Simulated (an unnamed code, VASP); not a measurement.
# Ga2O3 in two plane-wave programs, part 2 of 2

One calculation is typed for both programs; each brings its own data sets. How far apart do they land? The cell is taken from a series of runs on this material, whose earlier steps may have relaxed, scaled, displaced or heated it; both programs get it as it stands.

VASP 6.6.1 and the unnamed code.

So far: Starting point; VASP: relaxation of cell and atoms, PBEsol.

### 3. The unnamed code: relaxation of cell and atoms, PBEsol

Level of this step: the unnamed code beside VASP: Kohn-Sham DFT, plane waves, PBEsol (unnamed code).

The unnamed code runs on its PAW soft_1 files.

The same cell, functional, mesh and smearing now go to the unnamed code.

input.yaml

```yaml
crystal:
  lattice:
    - [2.499725, 1.4432169, 4.50031667]
    - [-2.499725, 1.4432169, 4.50031667]
    - [0.0, -2.8864338, 4.50031667]
  atoms:
    - { symbol: Ga, position: [0.85596, 0.85596, 0.85596] }
    - { symbol: Ga, position: [0.64404, 0.64404, 0.64404] }
    - { symbol: Ga, position: [0.14404, 0.14404, 0.14404] }
    - { symbol: Ga, position: [0.35596, 0.35596, 0.35596] }
    - { symbol: O, position: [0.0526, 0.4474, 0.75] }
    - { symbol: O, position: [0.75, 0.0526, 0.4474] }
    - { symbol: O, position: [0.4474, 0.75, 0.0526] }
    - { symbol: O, position: [0.9474, 0.5526, 0.25] }
    - { symbol: O, position: [0.25, 0.9474, 0.5526] }
    - { symbol: O, position: [0.5526, 0.25, 0.9474] }
kpoints:
  mp_grid: { grid: [7, 7, 7] }
scf:
  occupations: { method: fermi_dirac, width: 0.02 }
hamiltonian:
  xc: pbesol
  pseudopotentials: { kind: paw, paw: { folder: soft_1 }, xc_functional: pbe }
basis:
  ecutwfc: 600
output:
  forces: true
  stress: true
  write_density: true
  write_potential: true
  elf: true
  volumetric_format: npy
relax:
  f_tol: 0.005
  max_steps: 70
  cell: { stress_tol: 0.02, p_target: 0 }
```

The run is started by

```bash
> dft run input.yaml --threads 4 --pin off --max-ram 10240MiB --backend cpu --events-out ev --progress --plain --runs-dir out
```

Numbers of over 12 decimals in the logs are rounded to 6 here.

The program printed:

```text
Engine: dft, x86_64-unknown-linux-gnu
Pseudopotentials: kind: paw
Pseudopotential: Ga, paw, valence charge 13, recommended cutoff 420 eV (normal), soft_1/Ga.paw
Pseudopotential: O, paw, valence charge 6, recommended cutoff 420 eV (normal), soft_1/O.paw
Functional definition: PBEsol
  exchange = pbesol_x
  correlation = pbesol_c
Crystal: 10 atoms, lattice volume = 97.413 Å³
Basis set: ecut = 600 eV, 3257 PW (Γ), exchange–correlation on 90×90×90 points (8 copies of the dense FFT grid, shifted against one another)
Bands: 54, of which v1, the nominal top of the filled ones, is band 44 counted from 1 (43 counted from 0)
Symmetry: 12 space group operations
Space group: R-3c (ITA 167), of the structure as read, at distance tolerance 4.6e-5 Å
k-points: 44 of 343
Non-local potential: Ga, projectors of the file, l = 0: 2, l = 1: 2, l = 2: 3, l = 3: 1
Non-local potential: O, projectors of the file, l = 0: 2, l = 1: 2, l = 2: 1
PAW form: soft (Blöchl's): semilocal exchange-correlation on the pseudo side does not see the compensation charge
PAW frozen core: Ga, regenerated for the run's functional, and the local potential with it (the file was generated under x = pbe(κ = 0.804, μ = 0.219515), c = pbe(β = 0.066725))
PAW frozen core: O, regenerated for the run's functional, and the local potential with it (the file was generated under x = pbe(κ = 0.804, μ = 0.219515), c = pbe(β = 0.066725))
PAW one-centre angular grid: Ga, 590 points (default); XC on 64 Gauss nodes
PAW one-centre angular grid: O, 110 points (default); XC on 64 Gauss nodes
Initial density: superposition of atomic densities (chi_scale 0.1, normalization cell, long waves kept (reshape's long-wave potential 0.00 eV rms))
Initial wavefunctions: pseudopotential atomic-orbital guess
Functional: x = pbesol(κ = 0.804, μ = 0.123457), c = pbesol(β = 0.046)
SCF iter   1: F=—  HF=-18343.873320 eV  |F-HF|=—  |Δ(HF+E_count)|=         —  Δρ=1.20e-1  dr2=5.82e0  ethr=3.10e-3  ⟨swp⟩=5.9  Hψ=8294  notcnv=0
preconditioner: auto → Resta (q_TF=auto, 2.682 Å⁻¹)  ε∞=4.5  [insulator: Δε(μ)=2.930 eV  Ē_g=18.997 eV  σ=0.020 eV  W_gap=1.00  n_scr=26 (ndim 8)  ℏωp=35.3 eV  f_vac=0.000  D(μ)=0.00/eV (n_scr^D=0)  ε∞_Penn≈4.5]
SCF iter   2: F=—  HF=-18342.409819 eV  |F-HF|=—  |Δ(HF+E_count)|=    1.46e0  Δρ=5.58e-2  dr2=1.31e0  ethr=3.10e-3  ⟨swp⟩=2.0  Hψ=4690  notcnv=0  defer=194
SCF iter   3: F=—  HF=-18341.895623 eV  |F-HF|=—  |Δ(HF+E_count)|=   5.14e-1  Δρ=1.40e-2  dr2=1.32e-1  ethr=1.49e-3  ⟨swp⟩=2.0  Hψ=4100  notcnv=0  defer=194
SCF iter   4: F=—  HF=-18341.806299 eV  |F-HF|=—  |Δ(HF+E_count)|=   8.93e-2  Δρ=4.40e-3  dr2=1.56e-2  ethr=1.50e-4  ⟨swp⟩=2.6  Hψ=4199  notcnv=0  defer=194
SCF iter   5: F=—  HF=-18341.819850 eV  |F-HF|=—  |Δ(HF+E_count)|=   1.36e-2  Δρ=2.73e-3  dr2=4.80e-3  ethr=1.77e-5  ⟨swp⟩=2.0  Hψ=4286  notcnv=0  defer=194
SCF iter   6: F=—  HF=-18341.820459 eV  |F-HF|=—  |Δ(HF+E_count)|=   6.10e-4  Δρ=4.54e-4  dr2=1.75e-4  ethr=5.46e-6  ⟨swp⟩=2.0  Hψ=4108  notcnv=0  defer=194
SCF iter   7: F=—  HF=-18341.820633 eV  |F-HF|=—  |Δ(HF+E_count)|=   1.73e-4  Δρ=8.14e-5  dr2=7.40e-6  ethr=1.99e-7  ⟨swp⟩=2.0  Hψ=4087  notcnv=0  defer=194
SCF iter   8: F=—  HF=-18341.820688 eV  |F-HF|=—  |Δ(HF+E_count)|=   5.54e-5  Δρ=1.70e-5  dr2=3.38e-7  ethr=8.41e-9  ⟨swp⟩=2.0  Hψ=4160  notcnv=0  defer=194
SCF iter   9: F=-18341.820688 eV  HF=-18341.820688 eV  |F-HF|=3.65e-9  |Δ(HF+E_count)|=   2.56e-7  Δρ=3.01e-6  dr2=9.35e-9  ethr=1.14e-10  ⟨swp⟩=8.0  Hψ=14145  notcnv=0
SCF 1 converged in 9 iterations: F = -18341.820688 eV  dr2 = 9.35e-9
  greatest PAW one-centre occupation: 0.997 electrons in one spin orbital (limit 2), on the Ga atom at site 3 (counted from 0), in its partial waves of l = 2
relax step   1: F+E_penalty+E_count = -18341.82068846 eV  Δ(F+E_penalty+E_count) = +0.000e0 eV  max|allowed force component| = 5.740e-2 eV/Å  Δτ_max = 0.0000 Å  P = -0.645 GPa  Ω = 97.413 Å³  (9 SCF iters, dr2 threshold 1.00e-7 eV, accepted)
[...]
relax step   5: F+E_penalty+E_count = -18341.82271410 eV  Δ(F+E_penalty+E_count) = -9.282e-5 eV  max|allowed force component| = 6.734e-3 eV/Å  Δτ_max = 0.0014 Å  P = +0.033 GPa  Ω = 97.083 Å³  energy of the carried Pulay correction = +2.980e-5 eV  (5 SCF iters, dr2 threshold 5.21e-8 eV, accepted)
[...]
relax step   6: F+E_penalty+E_count = -18341.82272585 eV  Δ(F+E_penalty+E_count) = -1.174e-5 eV  max|allowed force component| = 4.235e-4 eV/Å  Δτ_max = 0.0004 Å  P = -0.005 GPa  Ω = 97.098 Å³  energy of the carried Pulay correction = +2.844e-5 eV  (5 SCF iters, dr2 threshold 6.41e-9 eV, accepted)
[...]
relax step   7: F+E_penalty+E_count = -18341.82270432 eV  Δ(F+E_penalty+E_count) = +2.153e-5 eV  max|allowed force component| = 4.162e-4 eV/Å  Δτ_max = 0.0000 Å  P = -0.006 GPa  Ω = 97.098 Å³  stress off target by 8.78e-3 GPa  SCF on the basis re-selected at this cell (its energy is not comparable with the rows above)  (5 SCF iters)
basis re-selected at this cell: Δ(F+E_penalty+E_count) = +2.153e-5 eV, ΔP = -0.000 GPa vs the last step (what re-selecting the basis moved, of the pressure what is left beyond the Pulay correction that the steps carried, after the strain that the cell walked since its last selection, with what the two solves' SCF thresholds leave and, on support functions, any second-order correction that the steps lacked; it is no m [...]
SCF converged after 5 iterations
Free energy (F): -18341.822704 eV
Harris-Foulkes:  -18341.822704 eV  (|F-HF|=3.64e-12)
Internal energy: -18341.822704 eV  (E = F + TS)
E sigma→0 (E₀):  -18341.822704 eV
Fermi energy:    10.319371 eV
--- Per-component energies (eV) ---
  E_band       = -9.098623
  E_kinetic    = 1461.699558
  E_local      = -6416.558435  (includes V_loc(G=0)·N_el)
  E_nonlocal   = -24.485211
  E_hartree    = 3848.247335
  E_xc         = -670.753166
  E_vxc        = -764.080030  (∫ρ·V_xc dr)
  E_paw        = -8792.845246  (= ΣΔE_a)
  E_vpaw       = -1962.170196  (= ΣTr[D̂ρ^β])
  E_aug_tail   = 0.001074  (compensation charges beyond the density's cutoff)
  E_ewald      = -7750.792256
  E_core_change = 3.663644  (= ΣΔE_core)
  E_smearing   = -0.000000  (= −TS)
  E_closure    = 0.000000  (closes the sum)
  Σ components = -18341.822704   (vs F -18341.822704, Δ=0.00e0)
--- Forces (eV/Å), atoms counted from 1 ---
  atom   1  Ga     0.00000000    -0.00000000     0.00021294
  atom   2  Ga     0.00000000     0.00000000    -0.00021294
  atom   3  Ga    -0.00000000     0.00000000    -0.00021294
  atom   4  Ga    -0.00000000    -0.00000000     0.00021294
  atom   5  O     -0.00041623     0.00000000    -0.00000000
  atom   6  O      0.00020812    -0.00036047    -0.00000000
  atom   7  O      0.00020812     0.00036047    -0.00000000
  atom   8  O      0.00041623    -0.00000000     0.00000000
  atom   9  O     -0.00020812     0.00036047     0.00000000
  atom  10  O     -0.00020812    -0.00036047     0.00000000
  max |Σ_I F_I| component: 4.74e-18 eV/Å
--- Stress (GPa, compression-positive) ---
       -0.003941       0.000000      -0.000000
        0.000000      -0.003941       0.000000
       -0.000000       0.000000      -0.008776
  P = ⅓ Tr σ = -0.0056 GPa (-0.056 kbar)
--- Band table (eV; the first three rows and the last of 44) ---
  k-point 0: bands = [... 40 lower, 8.6299, 8.6299, 8.6945, 8.6945, 11.6502, 15.5344, 15.6171, 17.7141, ... 6 higher]
  k-point 1: bands = [... 40 lower, 8.4375, 8.5385, 8.7609, 8.8529, 12.3135, 15.4567, 15.9065, 17.4398, ... 6 higher]
  k-point 2: bands = [... 40 lower, 8.2907, 8.3533, 8.7545, 8.9080, 13.5623, 15.3331, 16.1118, 16.8269, ... 6 higher]
  k-point 43: bands = [... 40 lower, 8.3739, 8.3916, 8.5901, 8.6069, 14.8345, 15.0727, 16.6012, 16.8221, ... 6 higher]
--- Relaxed structure (6 steps of the walk, 6 accepted, 1 SCFs on fresh bases) ---
  F+E_penalty+E_count = -18341.82270432 eV   max|allowed force component| = 4.162e-4 eV/Å   (the final SCF, on the basis selected at the relaxed cell)
  cell:  # Å, volume = 97.0977 Å³
    - [2.500419, 1.443618, 4.483246]
    - [-2.500419, 1.443618, 4.483246]
    - [0, -2.887236, 4.483246]
  atoms:
    - { symbol: Ga, position: [0.855726, 0.855726, 0.855726] }
    - { symbol: Ga, position: [0.644274, 0.644274, 0.644274] }
    - { symbol: Ga, position: [0.144274, 0.144274, 0.144274] }
    - { symbol: Ga, position: [0.355726, 0.355726, 0.355726] }
    - { symbol: O, position: [0.052772, 0.447228, 0.75] }
    - { symbol: O, position: [0.75, 0.052772, 0.447228] }
    - { symbol: O, position: [0.447228, 0.75, 0.052772] }
    - { symbol: O, position: [0.947228, 0.552772, 0.250000] }
    - { symbol: O, position: [0.25, 0.947228, 0.552772] }
    - { symbol: O, position: [0.552772, 0.250000, 0.947228] }
```

Wall time 19 s (4 threads of Intel Xeon 6975P-C (Granite Rapids), shared host); peak memory 0.86 GiB.

### 4. Differences

Known differences besides the potentials themselves: the unnamed code makes its cores anew for this functional, VASP keeps those of its PBE data sets; the unnamed code adds a Pulay correction to the stress that steers its cell, VASP none. Total energies have different zeros and are not compared.

Both answers:

```
                                         quantity  unnamed  VASP  difference
                                      volume (Å³)   97.10  97.24     -0.15 %
edge a after relaxation, in the typed setting (Å)   5.332  5.334     -0.03 %
```

### 5. Results

- difference in volume (relaxation of cell and atoms, PBEsol): -0.15 %

**Reading.** The difference in volume is -0.15 % (relaxation of cell and atoms, PBEsol), within the 1.2 % picked in this series as the mark of a large difference, as far as the stopping tolerances let one tell. Such differences can come from data sets, numerical settings and the points named under the comparisons, not from the functional's error against experiment.

[Lines on the potential files, build, host, timing and source positions are cut from VASP's logs without a mark.]

[Logs are printed without paths, hosts, clocks, repeated set-up lines and the standing remarks that a program may print on its own settings, such as how far it seeks lower states.]

[Hosts, paths, dates, database ids (printed as entryN), source tags and the programs' standing remarks are cut or masked in the printed files.]

[VASP runs that did not converge can be left out without a line of their own.]
